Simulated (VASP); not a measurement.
## Gap, carriers and strain in ZnS (F-43m)

The runs below take ZnS at its given cell and follow the band edges through several levels. The start is a cell from a database of measured crystal structures.

Calculated with VASP 6.6.1; PBEsol; plane waves and PAW (Zn, S), in the first sound run; inputs show where later runs differ.

Experimental background.

“Electronic, vibrational, and thermodynamic properties of ZnS (zincblende and rocksalt structure)” (2009, arxiv:0911.5022) quotes from earlier work for ZnS, zincblende (literature value, sample not described, 19 K): band gap (direct gap E0 at Gamma) 3.85 eV [literature value at 19 K; includes electron-phonon renormalization, which the paper puts …].

The database entry behind the starting cell differs from later determinations by our own check (about 0.1 % short), so it need not match the best structure at ambient conditions.

## Step 1: Set-up

The structure is cubic, space group F-43m (No. 216). The conventional cell has a = 5.404 Å, b = 5.404 Å, c = 5.404 Å, α = 90.00°, β = 90.00°, γ = 90.00°. Nearest to Zn lie 4 S at 2.34 Å. Nearest to S lie 4 Zn at 2.34 Å. Farther neighbours and most contacts between anions are not listed.

Coordinates:

```cif
data_structure
_symmetry_space_group_name_H-M 'P 1'
_symmetry_Int_Tables_number 1
_cell_length_a 3.8212
_cell_length_b 3.8212
_cell_length_c 3.8212
_cell_angle_alpha 60.000
_cell_angle_beta 60.000
_cell_angle_gamma 60.000
_cell_volume 39.45
loop_
_atom_site_label
_atom_site_type_symbol
_atom_site_fract_x
_atom_site_fract_y
_atom_site_fract_z
_atom_site_occupancy
Zn1 Zn 0.75000 0.75000 0.75000 1
S2 S 0.00000 0.00000 0.00000 1
```

## Step 2: Relaxation of the atoms

The cell is kept as given; the atoms are relaxed first, so that no residual force shifts the band edges.

The input, INCAR:

```
SYSTEM = ZnS
PREC = Accurate
ENCUT = 400
EDIFF = 1E-06
NELM = 100
ISMEAR = 0
SIGMA = 0.02
LREAL = .FALSE.
ALGO = Normal
GGA = PS
NBANDS = 15
LORBIT = 11
LWAVE = .FALSE.
LCHARG = .FALSE.
KPAR = 4
IBRION = 2
NSW = 40
ISIF = 2
EDIFFG = -0.005
```

The input, POSCAR:

```
ZnS
1.0
    0.0000000000      2.7020000000      2.7020000000
    2.7020000000      0.0000000000      2.7020000000
    2.7020000000      2.7020000000      0.0000000000
Zn S
1 1
Direct
    0.7500000000      0.7500000000      0.7500000000
    0.0000000000      0.0000000000      0.0000000000
```

The input, KPOINTS:

```
Automatic mesh
0
Gamma
10 10 10
0 0 0
```

The projector-augmented-wave data sets are Zn and S (PBE family, release 64).

Command:

```console
> mpirun -np 4 vasp_std
```

Log:

```text
[banner, memory and clock lines left out]
running    4 mpi-ranks, on    1 nodes
 distrk:  each k-point on    1 cores,    4 groups
 distr:  one band on    1 cores,    1 groups

 POSCAR found type information on POSCAR ZnS
 POSCAR found :  2 types and       2 ions
|                                                                             |
|               ----> ADVICE to this user running VASP <----                  |
|                                                                             |
|     You enforced a specific xc type in the INCAR file but a different       |
|     [... a line on the potential file left out ...]
|     I HOPE YOU KNOW WHAT YOU ARE DOING!                                     |
|                                                                             |

 LDA part: xc-table for (Slater+PW92), standard interpolation
 POSCAR, INCAR and KPOINTS ok, starting setup
 FFT: planning ... GRIDC
 FFT: planning ... GRID_SOFT
 FFT: planning ... GRID
 WAVECAR not read
 entering main loop
       N       E                     dE             d eps       ncg     rms          rms(c)
DAV:   1     0.721595603672E+02    0.72160E+02   -0.73093E+03  1410   0.117E+03
DAV:   2    -0.347165426769E+01   -0.75631E+02   -0.71005E+02  1564   0.233E+02
DAV:   3    -0.794105652408E+01   -0.44694E+01   -0.44474E+01  1753   0.569E+01
DAV:   4    -0.798587165411E+01   -0.44815E-01   -0.44801E-01  1669   0.593E+00
DAV:   5    -0.798637429723E+01   -0.50264E-03   -0.50263E-03  1809   0.613E-01    0.664E+00
DAV:   6    -0.760295848629E+01    0.38342E+00   -0.83547E-01  2041   0.342E+01    0.522E+00
DAV:   7    -0.758417304207E+01    0.18785E-01   -0.24523E-01  1620   0.505E+00    0.254E+00
DAV:   8    -0.758095195228E+01    0.32211E-02   -0.50911E-03  1967   0.879E-01    0.609E-01
DAV:   9    -0.758078153253E+01    0.17042E-03   -0.92453E-04  1648   0.278E-01    0.932E-02
DAV:  10    -0.758086824669E+01   -0.86714E-04   -0.15532E-04  1677   0.974E-02    0.292E-02
DAV:  11    -0.758086086647E+01    0.73802E-05   -0.22850E-05  1746   0.411E-02    0.666E-03
DAV:  12    -0.758086113336E+01   -0.26689E-06   -0.28163E-06  1662   0.189E-02
   1 F= -.75808611E+01 E0= -.75808611E+01  d E =-.758086E+01
 curvature:   0.00 expect dE= 0.000E+00 dE for cont linesearch  0.000E+00
 trial: gam= 0.00000 g(F)=  0.237E-46 g(S)=  0.000E+00 ort = 0.000E+00 (trialstep = 0.100E+01)
 search vector abs. value=  0.100E-09
 reached required accuracy - stopping structural energy minimisation
```

Wall time 9 s (4 MPI ranks of Intel Xeon Platinum 8259CL at 2.50GHz (Skylake/Cascade Lake), shared host); peak memory 0.6 GiB.

Lines that name or quote the potential files are left out of all logs, and their timing lines are given in words.

OUTCAR, selected parts (step 2):

```text
ion  position               nearest neighbor table
   1  0.750  0.750  0.750-   2 2.34   2 2.34   2 2.34   2 2.34
   2  0.000  0.000  0.000-   1 2.34   1 2.34   1 2.34   1 2.34

  LATTYP: Found a face centered cubic cell.
 ALAT       =     5.4040000000

 Subroutine GETGRP returns: Found 24 space group operations
 (whereof 24 operations were pure point group operations)

The static configuration has the point symmetry T_d .

 Found     47 irreducible k-points:

   k-points           NKPTS =     47   k-points in BZ     NKDIM =     47   number of bands    NBANDS=     15

   dimension x,y,z NGX =    28 NGY =   28 NGZ =   28
   dimension x,y,z NGXF=    56 NGYF=   56 NGZF=   56

   ENCUT  =  400.0 eV  29.40 Ry    5.42 a.u.   6.23  6.23  6.23*2*pi/ulx,y,z

   NELECT =      18.0000    total number of electrons

 k-points in reciprocal lattice and weights: Automatic mesh
   0.00000000  0.00000000  0.00000000       0.001
   0.10000000  0.00000000  0.00000000       0.008
   0.20000000  0.00000000  0.00000000       0.008
   0.30000000  0.00000000  0.00000000       0.008
   0.40000000  0.00000000  0.00000000       0.008
   0.50000000  0.00000000  0.00000000       0.004
   0.10000000  0.10000000  0.00000000       0.006
   0.20000000  0.10000000  0.00000000       0.024
   0.30000000  0.10000000  0.00000000       0.024
[...]
-0.30000000  0.40000000  0.20000000       0.024
  -0.30000000  0.50000000  0.20000000       0.012

 average (electrostatic) potential at core
       1 -36.0795       2 -88.6908

 E-fermi :   2.1788

 k-point     1 :       0.0000    0.0000    0.0000
  band No.  band energies     occupation
    ...
      5      -3.8557      2.00000
      6      -3.8557      2.00000
      7       2.0142      2.00000
      8       2.0142      2.00000
      9       2.0142      2.00000
     10       3.9896      0.00000
     11       8.3199      0.00000
     12       8.3199      0.00000
     13       8.3199      0.00000
     14      13.6547      0.00000
    ...

 k-point     2 :       0.1000    0.0000    0.0000
  band No.  band energies     occupation
    ...
      5      -3.8571      2.00000
      6      -3.8571      2.00000
      7       1.1985      2.00000
      8       1.9153      2.00000
      9       1.9153      2.00000
     10       4.6214      0.00000
     11       8.2212      0.00000
     12       8.4925      0.00000
     13       8.4926      0.00000
     14      13.2780      0.00000
    ...

 k-point     3 :       0.2000    0.0000    0.0000
  band No.  band energies     occupation
    ...
      5      -3.8572      2.00000
      6      -3.8572      2.00000
      7      -0.1737      2.00000
      8       1.6757      2.00000
      9       1.6757      2.00000
     10       5.2769      0.00000
     11       8.4399      0.00000
     12       8.8345      0.00000
     13       8.8345      0.00000
     14      12.8422      0.00000
    ...

  Total       -0.4991497     -0.4991497     -0.4991497     -0.0000000     -0.0000000     -0.0000000
  in kB      -20.2700761    -20.2700761    -20.2700761     -0.0000000     -0.0000000     -0.0000000
  external PRESSURE =     -20.2700761 kB  Pullay stress =       0.0000000 kB

  energy-cutoff  :      400.00
  volume of cell :       39.45
      direct lattice vectors                 reciprocal lattice vectors
     0.000000000  2.702000000  2.702000000    -0.185048113  0.185048113  0.185048113
     2.702000000  0.000000000  2.702000000     0.185048113 -0.185048113  0.185048113
     2.702000000  2.702000000  0.000000000     0.185048113  0.185048113 -0.185048113

 POSITION                                       TOTAL-FORCE (eV/Angst)
 -----------------------------------------------------------------------------------
      4.05300      4.05300      4.05300         0.000000     -0.000000     -0.000000
      0.00000      0.00000      0.00000        -0.000000      0.000000      0.000000
 -----------------------------------------------------------------------------------
    total drift:                                0.000001      0.000001      0.000001

  FREE ENERGIE OF THE ION-ELECTRON SYSTEM (eV)
  ---------------------------------------------------
  free  energy   TOTEN  =        -7.5808611334 eV

  energy  without entropy=       -7.5808611334  energy(sigma->0) =       -7.58086113

 reached required accuracy - stopping structural energy minimisation

 total charge
# of ion       s       p       d       tot
------------------------------------------
    1        0.526   0.482   9.797  10.805
    2        1.310   2.408   0.000   3.717
--------------------------------------------------
tot          1.835   2.890   9.797  14.522

[... 3 further parts left out ...]
```

CONTCAR:

```
ZnS
   1.00000000000000
     0.0000000000000000    2.7020000000000000    2.7020000000000000
     2.7020000000000000    0.0000000000000000    2.7020000000000000
     2.7020000000000000    2.7020000000000000    0.0000000000000000
  Zn              S
     1     1
Direct
     0.7500000000000000    0.7500000000000000    0.7500000000000000
     0.0000000000000000    0.0000000000000000    0.0000000000000000
```

The gap is read on the k-mesh alone, so it is an upper bound where the band edges lie off the mesh. The PAW data sets were made with PBE, which is usual practice but a small mismatch for other functionals. The run keeps the 24 symmetry operations of its start, so it cannot find a distortion of lower symmetry.

The forces vanish from the start, and no atom moves.

This step gave:

```yaml
scf_cycles: 12
electrons: 18
bands: 15
irreducible_k_points: 47
symmetry_operations: 24
free_energy_toten: -7.581 eV
fermi_energy: 2.179 eV
pressure: -2.027 GPa
metallic: no
valence_top_at_k: 0, 0, 0
conduction_bottom_at_k: 0, 0, 0
least_direct_gap_at_k: 0, 0, 0
gap_on_the_k_mesh: 1.975 eV
least_direct_gap_on_the_k_mesh: 1.975 eV
```

## Step 3: Bands on a dense mesh

A dense even mesh and a path are solved together, since either alone can miss a band edge.

INCAR, as its differences from that of step 2:

```diff
@@ -10,3 +10,3 @@
 GGA = PS
-NBANDS = 15
+NBANDS = 21
 LORBIT = 11
@@ -15,5 +15,2 @@
 KPAR = 4
-IBRION = 2
-NSW = 40
 ISIF = 2
-EDIFFG = -0.005
```

POSCAR is that of step 2.

The input, KPOINTS:

```
Automatic mesh
0
Gamma
12 12 12
0 0 0
```

The input, KPOINTS_OPT:

```
Line mode
24
Line-mode
Reciprocal
  0.00000000   0.00000000   0.00000000 GAMMA
  0.50000000   0.00000000   0.50000000 X

  0.50000000   0.00000000   0.50000000 X
  0.50000000   0.25000000   0.75000000 W

  0.50000000   0.25000000   0.75000000 W
  0.37500000   0.37500000   0.75000000 K

  0.37500000   0.37500000   0.75000000 K
  0.00000000   0.00000000   0.00000000 GAMMA

  0.00000000   0.00000000   0.00000000 GAMMA
  0.50000000   0.50000000   0.50000000 L

  0.50000000   0.50000000   0.50000000 L
  0.62500000   0.25000000   0.62500000 U

  0.62500000   0.25000000   0.62500000 U
  0.50000000   0.25000000   0.75000000 W

  0.50000000   0.25000000   0.75000000 W
  0.50000000   0.50000000   0.50000000 L

  0.50000000   0.50000000   0.50000000 L
  0.37500000   0.37500000   0.75000000 K

  0.62500000   0.25000000   0.62500000 U
  0.50000000   0.00000000   0.50000000 X
```

Command:

```console
> mpirun -np 4 vasp_std
```

Log:

```text
[banner, memory and clock lines left out]
running    4 mpi-ranks, on    1 nodes
 distrk:  each k-point on    1 cores,    4 groups
 distr:  one band on    1 cores,    1 groups

 POSCAR found type information on POSCAR ZnS
 POSCAR found :  2 types and       2 ions
 [... a notice as in an earlier step ...]

 LDA part: xc-table for (Slater+PW92), standard interpolation
 POSCAR, INCAR and KPOINTS ok, starting setup
 FFT: planning ... GRIDC
 FFT: planning ... GRID_SOFT
 FFT: planning ... GRID
 WAVECAR not read
 entering main loop
       N       E                     dE             d eps       ncg     rms          rms(c)
DAV:   1     0.907171542368E+02    0.90717E+02   -0.67196E+03  3055   0.845E+02
DAV:   2    -0.562950710408E+00   -0.91280E+02   -0.82628E+02  3171   0.213E+02
DAV:   3    -0.789859356237E+01   -0.73356E+01   -0.72448E+01  3616   0.563E+01
DAV:   4    -0.798596412951E+01   -0.87371E-01   -0.87306E-01  3499   0.612E+00
DAV:   5    -0.798641006156E+01   -0.44593E-03   -0.44592E-03  3541   0.453E-01    0.664E+00
DAV:   6    -0.760915204847E+01    0.37726E+00   -0.51614E-01  4106   0.245E+01    0.523E+00
DAV:   7    -0.758481696582E+01    0.24335E-01   -0.13939E-01  3535   0.345E+00    0.255E+00
DAV:   8    -0.758100741423E+01    0.38096E-02   -0.51123E-03  4211   0.108E+00    0.514E-01
DAV:   9    -0.758083558067E+01    0.17183E-03   -0.12616E-03  3484   0.216E-01    0.763E-02
DAV:  10    -0.758091280814E+01   -0.77227E-04   -0.15206E-04  3447   0.739E-02    0.569E-02
DAV:  11    -0.758091215470E+01    0.65345E-06   -0.16799E-05  3903   0.440E-02    0.927E-03
DAV:  12    -0.758091224036E+01   -0.85666E-07   -0.24211E-06  3532   0.920E-03
   1 F= -.75809122E+01 E0= -.75809122E+01  d E =-.245142E-38
 Start KPOINTS_OPT (optional k-point list driver)
k-point batch [1-72\240]
       N       E                     dE             ncg
DAV:   1     0.247901345586E+04   -0.34457E+05     3050
DAV:   2    -0.410733354371E+04   -0.65863E+04     3121
DAV:   3    -0.462033543450E+04   -0.51300E+03     3695
DAV:   4    -0.462597805671E+04   -0.56426E+01     3479
DAV:   5    -0.462600565470E+04   -0.27598E-01     3618
DAV:   6    -0.462600587108E+04   -0.21638E-03     3711
DAV:   7    -0.462600587295E+04   -0.18683E-05     3088
DAV:   8    -0.462600587313E+04   -0.18042E-06     2737
[...]
k-point batch [217-240\240]
       N       E                     dE             ncg
DAV:   1     0.284371983616E+05   -0.13891E+05     1021
DAV:   2     0.262488810122E+05   -0.21883E+04     1036
DAV:   3     0.260818634478E+05   -0.16702E+03     1327
DAV:   4     0.260800636761E+05   -0.17998E+01     1128
DAV:   5     0.260800548485E+05   -0.88276E-02     1204
DAV:   6     0.260800547738E+05   -0.74685E-04     1143
DAV:   7     0.260800547731E+05   -0.72566E-06     1083
```

Wall time 40 s (4 MPI ranks); peak memory 0.76 GiB.

From OUTCAR (step 3):

```text
The static configuration has the point symmetry T_d .

 Found     72 irreducible k-points:

   k-points           NKPTS =     72   k-points in BZ     NKDIM =     72   number of bands    NBANDS=     21

   NELECT =      18.0000    total number of electrons

 E-fermi :   2.1907

 k-point     1 :       0.0000    0.0000    0.0000
  band No.  band energies     occupation
    ...
      5      -3.8555      2.00000
      6      -3.8555      2.00000
      7       2.0139      2.00000
      8       2.0139      2.00000
      9       2.0139      2.00000
     10       3.9894      0.00000
     11       8.3199      0.00000
     12       8.3199      0.00000
     13       8.3199      0.00000
     14      13.6511      0.00000
    ...

 k-point     2 :       0.0833    0.0000    0.0000
  band No.  band energies     occupation
    ...
      5      -3.8564      2.00000
      6      -3.8564      2.00000
      7       1.4047      2.00000
      8       1.9441      2.00000
      9       1.9441      2.00000
     10       4.4744      0.00000
     11       8.2387      0.00000
     12       8.4431      0.00000
     13       8.4431      0.00000
     14      13.3887      0.00000
    ...

  Total       -0.5068950     -0.5068950     -0.5068950      0.0000000      0.0000000     -0.0000000
  in kB      -20.5846055    -20.5846055    -20.5846055      0.0000000      0.0000000     -0.0000000
  external PRESSURE =     -20.5846055 kB  Pullay stress =       0.0000000 kB

 POSITION                                       TOTAL-FORCE (eV/Angst)
 -----------------------------------------------------------------------------------
      4.05300      4.05300      4.05300         0.000000      0.000000      0.000000
      0.00000      0.00000      0.00000        -0.000000     -0.000000     -0.000000
 -----------------------------------------------------------------------------------
    total drift:                                0.000002      0.000002      0.000002

  FREE ENERGIE OF THE ION-ELECTRON SYSTEM (eV)
  ---------------------------------------------------
  free  energy   TOTEN  =        -7.5809122404 eV

  energy  without entropy=       -7.5809122404  energy(sigma->0) =       -7.58091224

[... 7 parts as in an earlier step ...]

[... 6 further parts left out ...]
```

This step gave:

* bands: 21
* irreducible k-points: 72
* Fermi energy: 2.191 eV
* pressure: -2.058 GPa
* least gap on mesh and path: 1.975 eV
* least direct gap on mesh and path: 1.975 eV

Electronic bands along the path, in eV, zero at the valence-band top; v1 is the highest filled band, c1 the lowest empty one:

```tsv
point	v4	v3	v2	v1	c1	c2	c3	c4
Γ	-5.87	0.00	0.00	0.00	1.98	6.31	6.31	6.31
0.48 of the way	-5.83	-2.48	-1.18	-1.18	4.34	4.53	8.31	8.31
X	-5.65	-4.61	-2.25	-2.25	3.24	3.97	10.83	11.87
0.48 of the way	-5.56	-4.62	-2.52	-2.50	4.06	4.71	9.65	9.94
W	-5.46	-4.64	-2.80	-2.76	5.57	5.99	7.75	8.09
0.52 of the way	-5.50	-4.65	-3.08	-2.19	4.63	5.91	8.43	8.95
K	-5.52	-4.67	-3.17	-1.83	3.99	5.88	9.26	9.71
0.52 of the way	-5.84	-3.01	-1.62	-0.45	4.30	6.24	7.00	7.16
Γ	-5.87	0.00	0.00	0.00	1.98	6.31	6.31	6.31
0.48 of the way	-5.87	-2.73	-0.45	-0.45	3.35	6.72	6.92	6.92
L	-5.67	-5.36	-0.88	-0.88	3.19	6.83	6.83	8.70
0.48 of the way	-5.61	-5.06	-2.11	-1.23	4.29	6.12	7.76	8.59
U	-5.52	-4.67	-3.17	-1.83	3.99	5.88	9.26	9.71
0.48 of the way	-5.50	-4.65	-3.08	-2.19	4.63	5.91	8.43	8.95
W	-5.46	-4.64	-2.80	-2.76	5.57	5.99	7.75	8.09
0.48 of the way	-5.59	-4.92	-2.46	-1.53	4.86	5.80	7.74	9.01
L	-5.67	-5.36	-0.88	-0.88	3.19	6.83	6.83	8.70
0.48 of the way	-5.61	-5.06	-2.11	-1.23	4.29	6.12	7.76	8.59
K	-5.52	-4.67	-3.17	-1.83	3.99	5.88	9.26	9.71
jump to U	-5.52	-4.67	-3.17	-1.83	3.99	5.88	9.26	9.71
0.48 of the way	-5.60	-4.62	-2.67	-2.13	3.58	4.54	10.14	10.94
X	-5.65	-4.61	-2.25	-2.25	3.24	3.97	10.83	11.87
```

Of the projections kept (Zn, S), the largest for each band there; the rest of the weight can lie on other orbitals:

```tsv
point	v4	v3	v2	v1	c1	c2	c3	c4
Γ	Zn 1.00	S 0.75	S 0.75	S 0.75	Zn 0.51	Zn 0.98	Zn 0.98	Zn 0.98
X	Zn 0.97	Zn 0.72	S 0.71	S 0.71	Zn 0.79	Zn 0.80	S 0.79	Zn 0.59
W	Zn 0.97	Zn 0.59	S 0.70	S 0.57	S 0.60	Zn 0.53	Zn 0.76	Zn 0.76
K	Zn 0.97	Zn 0.60	S 0.60	S 0.70	Zn 0.78	S 0.51	S 0.62	Zn 0.64
Γ	Zn 1.00	S 0.75	S 0.75	S 0.75	Zn 0.51	Zn 0.98	Zn 0.98	Zn 0.98
L	Zn 0.98	S 0.52	S 0.72	S 0.72	Zn 0.70	Zn 0.91	Zn 0.91	S 0.78
```

At this level the gap is 1.98 eV. At -2.1 GPa the cell is away from the equilibrium volume of this level: left free, it would shrink.

(Continued in part 2 of 7.)

[Lines on the potential files, build, host, timing and source positions are cut from VASP's logs without a mark.]

[Logs are printed without paths, hosts, clocks, repeated set-up lines and the standing remarks that a program may print on its own settings, such as how far it seeks lower states.]

[Hosts, paths, dates, database ids (printed as entryN), source tags and the programs' standing remarks are cut or masked in the printed files.]

[In band tables of VASP the shares of atoms and orbitals are scaled to a sum of 1 inside the atoms' spheres.]
